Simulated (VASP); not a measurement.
A run of VASP 6.6.1:

INCAR

```
PREC = Accurate ; ENCUT = 520
EDIFF = 1E-6 ; ISMEAR = 0
SIGMA = 0.015 ; LREAL = F
LASPH = T ; NELM = 80
ALGO = Normal ; ISIF = 2
LWAVE = F ; LCHARG = T
GGA = PE ; LELF = T
LVHAR = T
```

File KPOINTS:

```
Automatic mesh
0
Gamma
  6 6 6
```

The input POSCAR:

```
ZnCu2GeTe4
1.0
   -3.0466230000      3.0466230000      6.0336230000
    3.0466230000     -3.0466230000      6.0336230000
    3.0466230000      3.0466230000     -6.0336230000
Te Ge Zn Cu
4 1 1 2
Direct
    0.8819750000      0.8819750000      0.4974900000
    0.1180250000      0.6155150000      0.0000000000
    0.6155150000      0.1180250000      0.0000000000
    0.3844850000      0.3844850000      0.5025100000
    0.5000000000      0.5000000000      0.0000000000
    0.0000000000      0.0000000000      0.0000000000
    0.2500000000      0.7500000000      0.5000000000
    0.7500000000      0.2500000000      0.5000000000
```

Potentials or basis: VASP PAW PBE potentials, release 64 (Te, Ge_d, Zn, Cu).

Command:

```bash
$ cat potpaw_PBE.64/Te/POTCAR potpaw_PBE.64/Ge_d/POTCAR potpaw_PBE.64/Zn/POTCAR potpaw_PBE.64/Cu/POTCAR > POTCAR
$ mpirun -np 1 vasp_std > vasp.out
```

Hardware: 1 thread of Intel(R) Xeon(R) Platinum 8259CL CPU @ 2.50GHz (Skylake/Cascade Lake), on a shared host.

How long does it take, and how much memory?

It took 7.2 min on 1 thread of Intel(R) Xeon(R) Platinum 8259CL CPU @ 2.50GHz (Skylake/Cascade Lake), with other jobs on the host, peak memory 0.62 GiB. Counts: scf iterations 15, k points 30.
